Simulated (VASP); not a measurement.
# Interstitial B in a supercell of Si

How easily does interstitial B form in Si? The host is relaxed first, then a supercell is run with and without the defect.

Method: PBEsol; plane waves and PAW (Si), in the first sound run; inputs show where later runs differ, in VASP 6.6.1.

Experimental background.

“Enhanced near-infrared absorber: two-step fabricated structured black silicon and its device application” (2018, pmc:6179974) reports for Si, diamond cubic, by absorptance spectroscopy with Tauc analysis (unstructured n-type silicon wafer, reference for black silicon, 300 K): band gap (indirect optical gap from Tauc plot of Kubelka-Munk function) 1.12 eV [Extrapolated Tauc tangent of Kubelka-Munk function at room temperature; phonon-assisted …].

This is a report of a sequence of runs, with most program output left out.

## (1) The host crystal

Symmetry: Fd-3m, No. 227, cubic system. The conventional cell has a = 5.430 Å, b = 5.430 Å, c = 5.430 Å, α = 90.00°, β = 90.00°, γ = 90.00°. Nearest to Si lie 4 Si at 2.35 Å.

## (2) The host at zero pressure

The later steps need the crystal at this functional's own lattice; a raised cutoff keeps the stress reliable while the cell changes.

File INCAR:

```
SYSTEM = Si
PREC = Accurate
ENCUT = 350
EDIFF = 1E-06
NELM = 120
ISMEAR = 0
SIGMA = 0.05
LREAL = .FALSE.
ALGO = Normal
GGA = PS
NBANDS = 10
LORBIT = 11
LWAVE = .FALSE.
LCHARG = .FALSE.
KPAR = 8
LASPH = .TRUE.
IBRION = 2
NSW = 40
ISIF = 3
EDIFFG = -0.02
POTIM = 0.4
```

File POSCAR:

```
Si
1.0
    0.0000000000      2.7150000000      2.7150000000
    2.7150000000      0.0000000000      2.7150000000
    2.7150000000      2.7150000000      0.0000000000
Si
2
Direct
    0.0000000000      0.0000000000      0.0000000000
    0.2500000000      0.2500000000      0.2500000000
```

File KPOINTS:

```
Automatic mesh
0
Gamma
6 6 6
0 0 0
```

The projector-augmented-wave data sets are Si (PBE family, release 64).

Command:

```
mpirun -np 8 vasp_std
```

The job ended after 3.2 s (8 MPI ranks of AMD EPYC 7R43, shared host; peak memory 0.83 GiB).

The gap is read on the k-mesh alone, so it is an upper bound where the band edges lie off the mesh. The PAW data sets were made with PBE, which is usual practice but a small mismatch for other functionals. The run keeps the 48 symmetry operations of its start, so it cannot find a distortion of lower symmetry.

The steps of the relaxation:

```csv
step,energy less that of the first step (eV),largest force (eV/Å),pressure (GPa),volume (Å³)
1,0.0000,0.0000,0.33,40.03
2,-0.0001,0.0000,-0.12,40.22
```

```
conventional cell, symmetrised  before  after  change
                         a (Å)   5.430  5.439  +0.2 %
                         b (Å)   5.430  5.439  +0.2 %
                         c (Å)   5.430  5.439  +0.2 %
              volume (Å³/atom)   20.01  20.11  +0.5 %
```

Final coordinates:

```xyz
2
Lattice="0.0000 2.7194 2.7194 2.7194 0.0000 2.7194 2.7194 2.7194 0.0000" Properties=species:S:1:pos:R:3 pbc="T T T"
Si    0.0000    0.0000    0.0000
Si    1.3597    1.3597    1.3597
```

Numbers from this step:

```
electronic cycles              : 15
electrons                      : 8
free energy (TOTEN)            : -11.47 eV
Fermi energy                   : 5.967 eV
metallic                       : no
gap on the k-mesh              : 0.5940 eV
least direct gap on the k-mesh : 2.512 eV
```

The run ended after 2 ionic steps, 0.000 eV below its first step, once forces and stress met EDIFFG = -0.02.

## (3) Screening in the host

Charged cells interact with their images through the host's screening, so the correction needs its dielectric constant.

File INCAR:

```
SYSTEM = Si
PREC = Accurate
ENCUT = 320
EDIFF = 1E-08
NELM = 120
ISMEAR = 0
SIGMA = 0.05
LREAL = .FALSE.
ALGO = Normal
GGA = PS
NBANDS = 10
LWAVE = .FALSE.
LCHARG = .FALSE.
KPAR = 8
LASPH = .TRUE.
LEPSILON = .TRUE.
IBRION = 8
NSW = 1
```

File POSCAR:

```
Si
1.0
    0.0000000000      2.7193632736      2.7193632736
    2.7193632736      0.0000000000      2.7193632736
    2.7193632736      2.7193632736      0.0000000000
Si
2
Direct
    0.0000000000      0.0000000000      0.0000000000
    0.2500000000      0.2500000000      0.2500000000
```

File KPOINTS:

```
Automatic mesh
0
Gamma
7 7 7
0 0 0
```

Command:

```
mpirun -np 8 vasp_std
```

Wall time 23 s (8 MPI ranks); peak memory 1.1 GiB; 2.9 min of CPU time.

Energies printed during the response cycles are not total energies of the cell.

Numbers from this step:

```yaml
pressure_of_the_cell: -0.2087 GPa
largest_force_of_the_cell: 0 eV/Å
fermi_energy: 5.961 eV
gap_on_the_k_mesh: 0.4640 eV
least_direct_gap_on_the_k_mesh: 2.515 eV
```

Electronic dielectric tensor with local fields:

```
15.52  0.00  0.00
 0.00 15.52  0.00
 0.00  0.00 15.52
```

The ionic part of the static dielectric tensor vanishes.

The Born effective charge vanishes on all sites.

No line of the infrared spectrum has any intensity.

The electrons screen with a mean of 15.52 and the ions add 0.00; the sum enters the correction.

## (4) The supercell without the defect

System of this step: Si. The cell holds 64 atoms: 64 Si. Cell: a = 10.877 Å, b = 10.877 Å, c = 10.877 Å, α = 90.0°, β = 90.0°, γ = 90.0°. It derives from Si.

The same cell, mesh and cutoff without the defect give the energy to subtract and, in a gapped host, the band edges to count from, so that most errors cancel.

File INCAR:

```
SYSTEM = Si
PREC = Normal
ENCUT = 320
EDIFF = 1E-05
NELM = 120
ISMEAR = 0
SIGMA = 0.05
LREAL = Auto
ALGO = Fast
GGA = PS
NBANDS = 176
LORBIT = 11
LWAVE = .FALSE.
LCHARG = .FALSE.
KPAR = 4
NCORE = 2
LASPH = .TRUE.
```

File POSCAR:

```
Si
1.0
   10.8774530944      0.0000000000      0.0000000000
    0.0000000000     10.8774530944      0.0000000000
    0.0000000000      0.0000000000     10.8774530944
Si
64
Direct
    0.5000000000      0.0000000000      0.0000000000
    0.7500000000      0.2500000000      0.0000000000
    0.7500000000      0.0000000000      0.2500000000
    0.0000000000      0.0000000000      0.0000000000
    0.2500000000      0.2500000000      0.0000000000
    0.5000000000      0.5000000000      0.0000000000
    0.7500000000      0.7500000000      0.0000000000
    0.2500000000      0.0000000000      0.2500000000
    0.5000000000      0.2500000000      0.2500000000
    0.7500000000      0.5000000000      0.2500000000
    0.5000000000      0.0000000000      0.5000000000
    0.7500000000      0.2500000000      0.5000000000
    0.7500000000      0.0000000000      0.7500000000
    0.0000000000      0.5000000000      0.0000000000
    0.2500000000      0.7500000000      0.0000000000
    0.0000000000      0.2500000000      0.2500000000
    0.2500000000      0.5000000000      0.2500000000
    0.5000000000      0.7500000000      0.2500000000
    0.0000000000      0.0000000000      0.5000000000
    0.2500000000      0.2500000000      0.5000000000
    0.5000000000      0.5000000000      0.5000000000
    0.7500000000      0.7500000000      0.5000000000
    0.2500000000      0.0000000000      0.7500000000
    0.5000000000      0.2500000000      0.7500000000
    0.7500000000      0.5000000000      0.7500000000
    0.0000000000      0.7500000000      0.2500000000
    0.0000000000      0.5000000000      0.5000000000
    0.2500000000      0.7500000000      0.5000000000
    0.0000000000      0.2500000000      0.7500000000
    0.2500000000      0.5000000000      0.7500000000
    0.5000000000      0.7500000000      0.7500000000
    0.0000000000      0.7500000000      0.7500000000
    0.6250000000      0.1250000000      0.1250000000
    0.8750000000      0.3750000000      0.1250000000
    0.8750000000      0.1250000000      0.3750000000
    0.1250000000      0.1250000000      0.1250000000
    0.3750000000      0.3750000000      0.1250000000
    0.6250000000      0.6250000000      0.1250000000
    0.8750000000      0.8750000000      0.1250000000
    0.3750000000      0.1250000000      0.3750000000
    0.6250000000      0.3750000000      0.3750000000
    0.8750000000      0.6250000000      0.3750000000
    0.6250000000      0.1250000000      0.6250000000
    0.8750000000      0.3750000000      0.6250000000
    0.8750000000      0.1250000000      0.8750000000
    0.1250000000      0.6250000000      0.1250000000
    0.3750000000      0.8750000000      0.1250000000
    0.1250000000      0.3750000000      0.3750000000
    0.3750000000      0.6250000000      0.3750000000
    0.6250000000      0.8750000000      0.3750000000
    0.1250000000      0.1250000000      0.6250000000
    0.3750000000      0.3750000000      0.6250000000
    0.6250000000      0.6250000000      0.6250000000
    0.8750000000      0.8750000000      0.6250000000
    0.3750000000      0.1250000000      0.8750000000
    0.6250000000      0.3750000000      0.8750000000
    0.8750000000      0.6250000000      0.8750000000
    0.1250000000      0.8750000000      0.3750000000
    0.1250000000      0.6250000000      0.6250000000
    0.3750000000      0.8750000000      0.6250000000
    0.1250000000      0.3750000000      0.8750000000
    0.3750000000      0.6250000000      0.8750000000
    0.6250000000      0.8750000000      0.8750000000
    0.1250000000      0.8750000000      0.8750000000
```

File KPOINTS:

```
Automatic mesh
0
Gamma
2 2 2
0 0 0
```

Command:

```
mpirun -np 8 vasp_std
```

Run time: 54 s. Hardware: 8 MPI ranks; peak memory 2.4 GiB; 7 min of CPU time.

A gap read on the k-mesh alone can miss the band edges.

This step gave:

| Quantity | Value |
| --- | --- |
| electronic cycles | 18 |
| electrons | 256 |
| free energy (TOTEN) | -367.5702 eV |
| Fermi energy | 6.001 eV |
| gap on the k-mesh | 0.5109 eV |

No direct gap is given, since this cell folds other wave vectors onto the zone centre.

The perfect cell has a gap of 0.51 eV on this mesh, with its valence-band top at 5.749 eV, and charged states follow.

## (5) Reference B

This step: PBEsol; plane waves and PAW (B) (VASP 6.6.1).

System of this step: B. The structure is trigonal, space group R-3m (No. 166). The conventional cell has a = 4.898 Å, b = 4.898 Å, c = 12.524 Å, α = 90.00°, β = 90.00°, γ = 120.00°. Nearest to B lie 6 B at 1.67 to 1.80 Å. Nearest to B lie 5 B at 1.77 to 1.80 Å.

The reference for B is its crystal, relaxed at the cutoff of the large cell.

File INCAR:

```
SYSTEM = B
PREC = Normal
ENCUT = 320
EDIFF = 1E-05
NELM = 120
ISMEAR = 0
SIGMA = 0.1
LREAL = Auto
ALGO = Fast
GGA = PS
NBANDS = 30
LORBIT = 11
LWAVE = .FALSE.
LCHARG = .FALSE.
KPAR = 8
LASPH = .TRUE.
IBRION = 2
NSW = 25
ISIF = 3
EDIFFG = -0.02
POTIM = 0.4
```

File POSCAR:

```
B
1.0
    2.4491963929      1.4140441968      4.1747204365
   -2.4491963929      1.4140441968      4.1747204365
    0.0000000000     -2.8280883935      4.1747204365
B
12
Direct
    0.0099700400      0.6542851200      0.0099700400
    0.0099700400      0.0099700400      0.6542851200
    0.6542851200      0.0099700400      0.0099700400
    0.3457148800      0.9900299600      0.9900299600
    0.9900299600      0.3457148800      0.9900299600
    0.9900299600      0.9900299600      0.3457148800
    0.2205655700      0.6316348300      0.2205655700
    0.2205655700      0.2205655700      0.6316348300
    0.6316348300      0.2205655700      0.2205655700
    0.3683651700      0.7794344300      0.7794344300
    0.7794344300      0.3683651700      0.7794344300
    0.7794344300      0.7794344300      0.3683651700
```

File KPOINTS:

```
Automatic mesh
0
Gamma
7 7 7
0 0 0
```

PAW data sets: B (PBE family, release 64).

Command:

```
mpirun -np 8 vasp_std
```

Elapsed: 29 s, on 8 MPI ranks; peak memory 1.1 GiB; 3.7 min of CPU time.

The run keeps the 12 symmetry operations of its start, so it cannot find a distortion of lower symmetry.

Step by step:

| step | energy less that of the first step (eV) | largest force (eV/Å) | pressure (GPa) | volume (Å³) |
| --- | --- | --- | --- | --- |
| 1 | 0.0000 | 0.1666 | -3.38 | 86.75 |
| 2 | -0.0202 | 0.1201 | 0.51 | 85.23 |
| 3 | -0.0202 | 0.1203 | 0.54 | 85.21 |
| 4 | -0.0222 | 0.0707 | -0.08 | 85.22 |
| 5 | -0.0224 | 0.0444 | 0.07 | 85.22 |
| 6 | -0.0227 | 0.0282 | -0.06 | 85.25 |
| 7 | -0.0227 | 0.0178 | -0.03 | 85.24 |

```
conventional cell, symmetrised  before   after  change
                         a (Å)   4.898   4.866  -0.7 %
                         b (Å)   4.898   4.866  -0.7 %
                         c (Å)  12.524  12.472  -0.4 %
              volume (Å³/atom)    7.23    7.10  -1.7 %
```

The atoms that moved most (Å, as changes of fractional coordinates times the final cell):

| atom | dx | dy | dz | length |
| --- | --- | --- | --- | --- |
| B8 | 0.000 | 0.011 | 0.002 | 0.011 |
| B12 | 0.000 | -0.011 | -0.002 | 0.011 |
| B7 | 0.009 | -0.005 | 0.002 | 0.011 |
| B9 | -0.009 | -0.005 | 0.002 | 0.011 |
| B10 | 0.009 | 0.005 | -0.002 | 0.011 |
| B11 | -0.009 | 0.005 | -0.002 | 0.011 |
| B4 | 0.003 | 0.002 | -0.003 | 0.005 |
| B5 | -0.003 | 0.002 | -0.003 | 0.005 |

Final coordinates:

```
B
1.0
     2.43297    1.40468    4.15722
    -2.43297    1.40468    4.15722
     0.00000   -2.80935    4.15722
B
12
Cartesian
  -1.5643 0.9032 2.8063
  0.0000 -1.8063 2.8063
  1.5643 0.9032 2.8063
  -1.5643 -0.9032 9.6653
  1.5643 -0.9032 9.6653
  0.0000 1.8063 9.6653
  -0.9908 0.5720 4.4617
  0.0000 -1.1441 4.4617
  0.9908 0.5720 4.4617
  -0.9908 -0.5720 8.0100
  0.9908 -0.5720 8.0100
  0.0000 1.1441 8.0100
```

Numbers from this step:

* electronic cycles: 33
* electrons: 36
* free energy (TOTEN): -84.3974 eV
* Fermi energy: 6.570 eV
* gap on the k-mesh: 1.296 eV
* least direct gap on the k-mesh: 1.617 eV

The run ended after 7 ionic steps, 0.023 eV below its first step, once forces and stress met EDIFFG = -0.02.

Energy at zero smearing: -84.39736 eV.

## (6) The defect cell

This step: PBEsol, spin-polarised, with small moments to start from; plane waves and PAW (Si, B) (VASP 6.6.1).

System of this step: Si64B. The cell holds 65 atoms: 64 Si and 1 B. Cell: a = 10.877 Å, b = 10.877 Å, c = 10.877 Å, α = 90.0°, β = 90.0°, γ = 90.0°. It derives from Si. Nearest the centre at fractional (0.250, 0.250, 0.250): B65 at 0.03 Å, Si37 at 2.33 Å, Si48 at 2.36 Å, Si40 at 2.37 Å, Si36 at 2.38 Å, Si20 at 2.70 Å, Si16 at 2.73 Å, Si8 at 2.74 Å.

Atoms within 3.3 Å of the defect's centre start slightly displaced, with symmetry off, so that a distortion can develop. The atoms relax at the host's fixed cell.

File INCAR:

```
SYSTEM = Si64B
PREC = Normal
ENCUT = 320
EDIFF = 1E-05
NELM = 120
ISMEAR = 0
SIGMA = 0.05
LREAL = Auto
ALGO = Fast
GGA = PS
NBANDS = 176
ISPIN = 2
MAGMOM = 0 0 0 0 0 0 0 0 0 0 0 0 0 0 0 0 0 0 0 0 0 0 0 0 0 0 0 0 0 0 0 0 0 0 0 0 0.6 0 0 0.6 0 0 0 0 0 0 0 0.6 0 0 0 0 0 0 0 0 0 0 0 0 0 0 0 0 0.6
LORBIT = 11
LWAVE = True
LCHARG = .TRUE.
KPAR = 4
NCORE = 2
LASPH = .TRUE.
IBRION = 2
NSW = 50
ISIF = 2
EDIFFG = -0.03
POTIM = 0.4
MAXMIX = 40
ISYM = 0
```

File POSCAR:

```
Si64B
1.0
   10.8774530944      0.0000000000      0.0000000000
    0.0000000000     10.8774530944      0.0000000000
    0.0000000000      0.0000000000     10.8774530944
Si B
64 1
Direct
    0.5000000000      0.0000000000      0.0000000000
    0.7500000000      0.2500000000      0.0000000000
    0.7500000000      0.0000000000      0.2500000000
    0.0000000000      0.0000000000      0.0000000000
    0.2435875700      0.2493965700      0.9965637800
    0.5000000000      0.5000000000      0.0000000000
    0.7500000000      0.7500000000      0.0000000000
    0.2537687000      0.9981653900      0.2509694600
    0.5024917700      0.2502592900      0.2479494300
    0.7500000000      0.5000000000      0.2500000000
    0.5000000000      0.0000000000      0.5000000000
    0.7500000000      0.2500000000      0.5000000000
    0.7500000000      0.0000000000      0.7500000000
    0.0000000000      0.5000000000      0.0000000000
    0.2500000000      0.7500000000      0.0000000000
    0.9991342000      0.2540212200      0.2554063900
    0.2549689100      0.5036270500      0.2509856500
    0.5000000000      0.7500000000      0.2500000000
    0.0000000000      0.0000000000      0.5000000000
    0.2519196800      0.2467342000      0.4981750300
    0.5000000000      0.5000000000      0.5000000000
    0.7500000000      0.7500000000      0.5000000000
    0.2500000000      0.0000000000      0.7500000000
    0.5000000000      0.2500000000      0.7500000000
    0.7500000000      0.5000000000      0.7500000000
    0.0000000000      0.7500000000      0.2500000000
    0.0000000000      0.5000000000      0.5000000000
    0.2500000000      0.7500000000      0.5000000000
    0.0000000000      0.2500000000      0.7500000000
    0.2500000000      0.5000000000      0.7500000000
    0.5000000000      0.7500000000      0.7500000000
    0.0000000000      0.7500000000      0.7500000000
    0.6250000000      0.1250000000      0.1250000000
    0.8750000000      0.3750000000      0.1250000000
    0.8750000000      0.1250000000      0.3750000000
    0.1214686800      0.1230333600      0.1267127700
    0.3687941100      0.3760656100      0.1233958400
    0.6250000000      0.6250000000      0.1250000000
    0.8750000000      0.8750000000      0.1250000000
    0.3770025700      0.1273270100      0.3782126900
    0.6250000000      0.3750000000      0.3750000000
    0.8750000000      0.6250000000      0.3750000000
    0.6250000000      0.1250000000      0.6250000000
    0.8750000000      0.3750000000      0.6250000000
    0.8750000000      0.1250000000      0.8750000000
    0.1250000000      0.6250000000      0.1250000000
    0.3750000000      0.8750000000      0.1250000000
    0.1261687600      0.3760238400      0.3760556400
    0.3750000000      0.6250000000      0.3750000000
    0.6250000000      0.8750000000      0.3750000000
    0.1250000000      0.1250000000      0.6250000000
    0.3750000000      0.3750000000      0.6250000000
    0.6250000000      0.6250000000      0.6250000000
    0.8750000000      0.8750000000      0.6250000000
    0.3750000000      0.1250000000      0.8750000000
    0.6250000000      0.3750000000      0.8750000000
    0.8750000000      0.6250000000      0.8750000000
    0.1250000000      0.8750000000      0.3750000000
    0.1250000000      0.6250000000      0.6250000000
    0.3750000000      0.8750000000      0.6250000000
    0.1250000000      0.3750000000      0.8750000000
    0.3750000000      0.6250000000      0.8750000000
    0.6250000000      0.8750000000      0.8750000000
    0.1250000000      0.8750000000      0.8750000000
    0.2529974800      0.2498604300      0.2492191400
```

File KPOINTS:

```
Automatic mesh
0
Gamma
2 2 2
0 0 0
```

The projector-augmented-wave data sets are Si and B (PBE family, release 64).

Command:

```
mpirun -np 8 vasp_std
```

Wall time 50 min (8 MPI ranks); peak memory 5.9 GiB.

The stop cut the electronic loop of the last step short, so that step is set aside; the step before it may be unsound too where the loop had begun to diverge.

The run met its time limit with a largest force of 0.10 eV/Å at its last finished step, short of the threshold. The session accepts it under a looser, picked bar, without proof that a minimum is near.

(Part 1 of 2 ends here.)

[Lines on the potential files, build, host, timing and source positions are cut from VASP's logs without a mark.]

[Logs are printed without paths, hosts, clocks, repeated set-up lines and the standing remarks that a program may print on its own settings, such as how far it seeks lower states.]

[Hosts, paths, dates, database ids (printed as entryN), source tags and the programs' standing remarks are cut or masked in the printed files.]

[Runs that stopped without an error message from VASP are left out.]

[In band tables of VASP the shares of atoms and orbitals are scaled to a sum of 1 inside the atoms' spheres.]
